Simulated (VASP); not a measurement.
# PdPt (R-3m) in VASP: notebook

The runs below take PdPt through single point, with PBEsol.

All numbers are computed with VASP 6.6.1; they aren't measurements. Logs are shortened: lines on timing, memory, paths and dates and some standing lists are left out, and cuts for length are marked.

## Step 1: The cell of the first run

The structure is trigonal, space group R-3m (No. 166). Conventional cell: a = 2.691 Å, b = 2.691 Å, c = 13.306 Å, α = 90.00°, β = 90.00°, γ = 120.00°. Within 3.5 Å of Pd (site symmetry -3m) lie 6 Pd at 2.69 Å and 6 Pt at 2.71 Å. Pt (site symmetry -3m) has 6 Pt at 2.69 Å and 6 Pd at 2.71 Å within 3.5 Å.

## Step 2: Single point, PBEsol

File INCAR:

```
PREC = Accurate
ENCUT = 520
EDIFF = 1E-6
ISMEAR = -1
SIGMA = 0.1
LREAL = False
LASPH = True
NELM = 100
ALGO = Normal
ISIF = 2
LWAVE = False
LCHARG = False
GGA = PS
NBANDS = 17
```

File KPOINTS:

```
regular mesh
0
Gamma
  12 12 12
```

File POSCAR:

```
PdPt
1.0
    1.3454803548      0.7768135036      4.4353619877
   -1.3454803548      0.7768135036      4.4353619877
    0.0000000000     -1.5536270072      4.4353619877
Pd Pt
1 1
Direct
    0.0000000000      0.0000000000      0.0000000000
    0.5000000000      0.5000000000      0.5000000000
```

Potentials or basis: VASP PAW PBE potentials, release 64 (Pd, Pt).

Started as:

```console
> cat potpaw_PBE.64/Pd/POTCAR potpaw_PBE.64/Pt/POTCAR > POTCAR
> mpirun -np 1 vasp_std > vasp.out
```

OUTCAR:

```text
PREC = Accurate
   ENCUT = 520
   EDIFF = 1E-6
   ISMEAR = -1
   LREAL = False
   LASPH = True
   NELM = 100
   ISIF = 2
   GGA = PS

 ion  position               nearest neighbor table
   1  0.000  0.000  0.000-   2 2.71   2 2.71   2 2.71   2 2.71   2 2.71   2 2.71
   2  0.500  0.500  0.500-   1 2.71   1 2.71   1 2.71   1 2.71   1 2.71   1 2.71

  LATTYP: Found a trigonal (rhomboedric) cell.
 ALAT       =     4.6995949364
 COS(alpha) =     0.8360679349

  Lattice vectors:

 A1 = (   1.3454803548,   0.7768135036,   4.4353619877)
 A2 = (  -1.3454803548,   0.7768135036,   4.4353619877)
 A3 = (   0.0000000000,  -1.5536270072,   4.4353619877)

Analysis of symmetry for initial positions (statically):
=====================================================================
 Subroutine PRICEL returns:
 Original cell was already a primitive cell.

 Routine SETGRP: Setting up the symmetry group for a
 trigonal (rhombohedral) supercell.

 Subroutine GETGRP returns: Found 12 space group operations
 (whereof 12 operations were pure point group operations)
 out of a pool of 12 trial point group operations.

The static configuration has the point symmetry D_3d.

Analysis of symmetry for dynamics (positions and initial velocities):
=====================================================================
 Subroutine PRICEL returns:
 Original cell was already a primitive cell.

 Routine SETGRP: Setting up the symmetry group for a
 trigonal (rhombohedral) supercell.

 Subroutine GETGRP returns: Found 12 space group operations
 (whereof 12 operations were pure point group operations)
 out of a pool of 12 trial point group operations.

The dynamic configuration has the point symmetry D_3d.

 Subroutine INISYM returns: Found 12 space group operations
 (whereof 12 operations are pure point group operations),
 and found     1 'primitive' translations

----------------------------------------------------------------------------------------

                                     Primitive cell

  volume of cell :      27.8147

  direct lattice vectors                    reciprocal lattice vectors
     1.345480355  0.776813504  4.435361988     0.371614493  0.214551711  0.075153580
    -1.345480355  0.776813504  4.435361988    -0.371614493  0.214551711  0.075153580
     0.000000000 -1.553627007  4.435361988     0.000000000 -0.429103423  0.075153580

  length of vectors
     4.699594936  4.699594936  4.699594965     0.435634972  0.435634972  0.435634948

  position of ions in fractional coordinates (direct lattice)
     0.000000000  0.000000000  0.000000000
     0.500000000  0.500000000  0.500000000

  ion indices of the primitive-cell ions
   primitive index   ion index
                 1           1
                 2           2

----------------------------------------------------------------------------------------

 KPOINTS: regular mesh

Automatic generation of k-mesh.
 Grid dimensions read from file:
 generate k-points for:   12   12   12

 Generating k-lattice:

  Cartesian coordinates                     Fractional coordinates (reciprocal lattice)
     0.030967874  0.017879309  0.006262798     0.083333333  0.000000000  0.000000000
    -0.030967874  0.017879309  0.006262798     0.000000000  0.083333333  0.000000000
     0.000000000 -0.035758619  0.006262798     0.000000000  0.000000000  0.083333333

  Length of vectors
     0.036302914  0.036302914  0.036302912

  Shift w.r.t. Gamma in fractional coordinates (k-lattice)
     0.000000000  0.000000000  0.000000000

 Subroutine IBZKPT returns following result:
 ===========================================

 Found    189 irreducible k-points:

 Following reciprocal coordinates:
            Coordinates               Weight
  0.000000  0.000000  0.000000      1.000000
  0.083333 -0.000000 -0.000000      6.000000
  0.166667  0.000000 -0.000000      6.000000
  0.250000  0.000000 -0.000000      6.000000
  0.333333  0.000000 -0.000000      6.000000
  0.416667  0.000000 -0.000000      6.000000
[... 16 lines left out ...]
  0.500000  0.166667 -0.000000     12.000000
 -0.416667  0.166667  0.000000     12.000000
 [... further k-points ...]
   k-points           NKPTS =    189   k-points in BZ     NKDIM =    189   number of bands    NBANDS=     17
   number of dos      NEDOS =    301   number of ions     NIONS =      2
   total plane-waves  NPLWV =  46656
   dimension x,y,z NGX =    36 NGY =   36 NGZ =   36
   dimension x,y,z NGXF=    72 NGYF=   72 NGZF=   72
   ions per type =               1   1
   NGX,Y,Z   is equivalent  to a cutoff of  12.73, 12.73, 12.73 a.u.
   NGXF,Y,Z  is equivalent  to a cutoff of  25.47, 25.47, 25.47 a.u.
 SYSTEM =  unknown system
   PREC   = accura    normal or accurate (medium, high low for compatibility)
   ISTART =      0    job   : 0-new  1-cont  2-samecut
   ICHARG =      2    charge: 1-file 2-atom 10-const
   ISPIN  =      1    spin polarized calculation?
   LNONCOLLINEAR =      F non collinear calculations
   LSORBIT =      F    spin-orbit coupling
   LASPH  =      T    aspherical Exc in radial PAW
   ENCUT  =  520.0 eV  38.22 Ry    6.18 a.u.   8.74  8.74  8.74*2*pi/ulx,y,z
   NELM   =    100;   NELMIN=  2; NELMDL= -5     # of ELM steps
   EDIFF  = 0.1E-05   stopping-criterion for ELM
   LREAL  =      F    real-space projection
   EDIFFG = 0.1E-04   stopping-criterion for IOM
   NSW    =      0    number of steps for IOM
   IBRION =     -1    ionic relax: 0-MD 1-quasi-New 2-CG
   NFREE  =      0    steps in history (QN), initial steepest desc. (CG)
   ISIF   =      2    stress and relaxation
   ISYM   =      2    0-nonsym 1-usesym 2-fastsym
   POTIM  = 0.5000    time-step for ionic-motion
   TEBEG  =    0.0;   TEEND  =   0.0 temperature during run
   PSTRESS=    0.0 pullay stress
   NELECT =      20.0000    total number of electrons
   NUPDOWN=      -1.0000    fix difference up-down
   EMIN   =  10.00;   EMAX   =-10.00  energy-range for DOS
   EFERMI =   0.00;   METHOD = LEGACY
   ISMEAR =    -1;   SIGMA  =   0.10  broadening in eV -4-tet -1-fermi 0-gaus
   EFERMI_NEDOS =   21; number of points for ismear=-14 and -15
   IALGO  =     38    algorithm
   IMIX   =      4    mixing-type and parameters
     AMIX     =   0.40;   BMIX     =  1.00
     AMIX_MAG =   1.60;   BMIX_MAG =  1.00
  volume/ion in A,a.u.               =      13.91        93.85
  Fermi-wavevector in a.u.,A,eV,Ry     =   1.466651  2.771568 29.267004  2.151064
  Thomas-Fermi vector in A             =   2.582363
   LORBIT       =      0    0 simple, 1 ext, 2 COOP (PROOUT), +10 PAW based schemes
   GGA     = PS    functional components
   LHFCALC =     F    Hartree Fock is set to
   AEXX    =    0.0000 exact exchange contribution
   IVDW    =     0    specifies the selected vdW correction
   LEPSILON=     F    determine dielectric tensor
   LRPA    =     F    only Hartree local field effects (RPA)
 non-spin polarized calculation
  energy-cutoff  :      520.00
  volume of cell :       27.81
 maximum number of plane-waves:       762
   NGX = 17   NGY = 17   NGZ = 17

 number of electron      20.0000002 magnetization

 Free energy of the ion-electron system (eV)
  ---------------------------------------------------
  ext. energy  EPLUGINS =         0.00000000
  ---------------------------------------------------
  free energy    TOTEN  =       -12.98889633 eV

  energy without entropy =      -12.88852431  energy(sigma->0) =      -12.93871032

 E-fermi :  11.6851     XC(G=0): -13.9381

 val. band max:       11.6850886642   @ k =  -0.4167   0.3333   0.0833
 cond. band min:      11.6871093858   @ k =  -0.2500   0.5000   0.0833
 fundamental gap:      0.0020207216
 Fermi energy:        11.6851021402

 k-point     1 :       0.0000    0.0000    0.0000
  band No.  band energies     occupation
      1       1.8785      2.00000
      2       4.8360      2.00000
      3       7.6474      2.00000
      4       7.6474      2.00000
      5       7.9503      2.00000
      6       8.2306      2.00000
[... 9 lines left out ...]
     16      32.2897      0.00000
     17      32.2898      0.00000

 k-point     2 :       0.0833   -0.0000   -0.0000
  band No.  band energies     occupation
      1       2.1538      2.00000
      2       5.0399      2.00000
      3       7.4804      2.00000
      4       7.8331      2.00000
      5       8.0146      2.00000
      6       8.1191      2.00000
[... 9 lines left out ...]
     16      31.3236      0.00000
     17      31.7335      0.00000

 k-point     3 :       0.1667    0.0000   -0.0000
  band No.  band energies     occupation
      1       2.9249      2.00000
      2       5.5771      2.00000
      3       7.0964      2.00000
      4       7.6410      2.00000
      5       8.3240      2.00000
      6       8.3723      2.00000
[... 9 lines left out ...]
     16      29.7960      0.00000
     17      29.9879      0.00000

 k-point     4 :       0.2500    0.0000   -0.0000
  band No.  band energies     occupation
      1       3.9760      2.00000
      2       6.0600      2.00000
      3       6.9302      2.00000
      4       7.1176      2.00000
      5       8.1186      2.00000
      6       8.5048      2.00000
[... 9 lines left out ...]
     16      29.7670      0.00000
     17      30.7288      0.00000
[... 343 lines left out ...]
      1       5.6424      2.00000
      2       6.2177      2.00000
      3       6.4175      2.00000
      4       7.0531      2.00000
      5       7.4803      2.00000
      6       7.7944      2.00000
[... 9 lines left out ...]
     16      26.5323      0.00000
     17      27.5639      0.00000

 k-point    23 :       0.5000    0.1667   -0.0000
  band No.  band energies     occupation
      1       5.7723      2.00000
      2       6.2341      2.00000
      3       6.5688      2.00000
      4       6.9626      2.00000
      5       7.5387      2.00000
      6       7.8055      2.00000
[... 9 lines left out ...]
     16      25.4413      0.00000
     17      26.1463      0.00000

 k-point    24 :      -0.4167    0.1667    0.0000
  band No.  band energies     occupation
      1       5.6240      2.00000
      2       6.2070      2.00000
      3       6.7600      2.00000
      4       6.9207      2.00000
      5       7.7175      2.00000
      6       7.8419      2.00000
[... 9 lines left out ...]
     16      25.7595      0.00000
     17      26.0173      0.00000

 [... further k-points ...]

------------------------ aborting loop because EDIFF is reached ----------------------------------------

  FORCE on cell =-STRESS in cart. coord.  units (eV):
  Direction    XX          YY          ZZ          XY          YZ          ZX
  --------------------------------------------------------------------------------------
  -------------------------------------------------------------------------------------
  Total        2.9871132      2.9871137      2.8154118      0.0000000     -0.0000000      0.0000000
  in kB      172.0631313    172.0631573    162.1728145      0.0000000     -0.0000000      0.0000000
  external PRESSURE =     168.7663677 kB  Pullay stress =       0.0000000 kB

 VOLUME and BASIS-vectors are now :
 -----------------------------------------------------------------------------
  energy-cutoff  :      520.00
  volume of cell :       27.81
      direct lattice vectors                 reciprocal lattice vectors
     1.345480355  0.776813504  4.435361988     0.371614493  0.214551711  0.075153580
    -1.345480355  0.776813504  4.435361988    -0.371614493  0.214551711  0.075153580
     0.000000000 -1.553627007  4.435361988     0.000000000 -0.429103423  0.075153580

 POSITION                                       TOTAL-FORCE (eV/Angst)
 -----------------------------------------------------------------------------------
      0.00000      0.00000      0.00000         0.000000      0.000000     -0.000000
      0.00000      0.00000      6.65304         0.000000     -0.000000      0.000000
 -----------------------------------------------------------------------------------
    total drift:                                0.000000     -0.000000      0.000000

  FREE ENERGIE OF THE ION-ELECTRON SYSTEM (eV)
  ---------------------------------------------------
  free  energy   TOTEN  =       -12.9888963287 eV

  energy  without entropy=      -12.8885243119  energy(sigma->0) =      -12.93871032
```

Wall time 3 min (1 thread of Intel Xeon 8259CL, shared host); peak memory 0.28 GiB.

What came out:

```yaml
Free_energy: -12.9889 eV
Pressure: 16.9 GPa
Band_gap_on_the_k_mesh: zero (bands 10 and 11 overlap by 1.80 eV)
```

Stress tensor (GPa, compression positive):
```
17.21  0.00  0.00
 0.00 17.21  0.00
 0.00  0.00 16.22
```

Levels at points of the mesh, in eV from the Fermi level:
```csv
k point,band 8,band 9,band 10,band 11,band 12,band 13
"(0.00, 0.00, 0.00)",-1.59,-1.59,-0.14,0.00,0.00,7.06
"(0.50, 0.00, 0.00)",-2.08,-0.06,0.42,3.08,3.89,8.63
"(0.50, 0.50, 0.00)",-0.06,0.08,0.47,0.54,2.43,6.88
"(0.50, 0.50, 0.50)",-3.03,-1.46,-1.46,-1.28,-1.28,13.71
```

Caveat: the cell stands under pressure; the PAW data sets were made with another functional, which shifts forces and pressure a little; spin-orbit coupling is left out, which moves the levels of the heavy elements.

(Continued in part 2 of 2.)
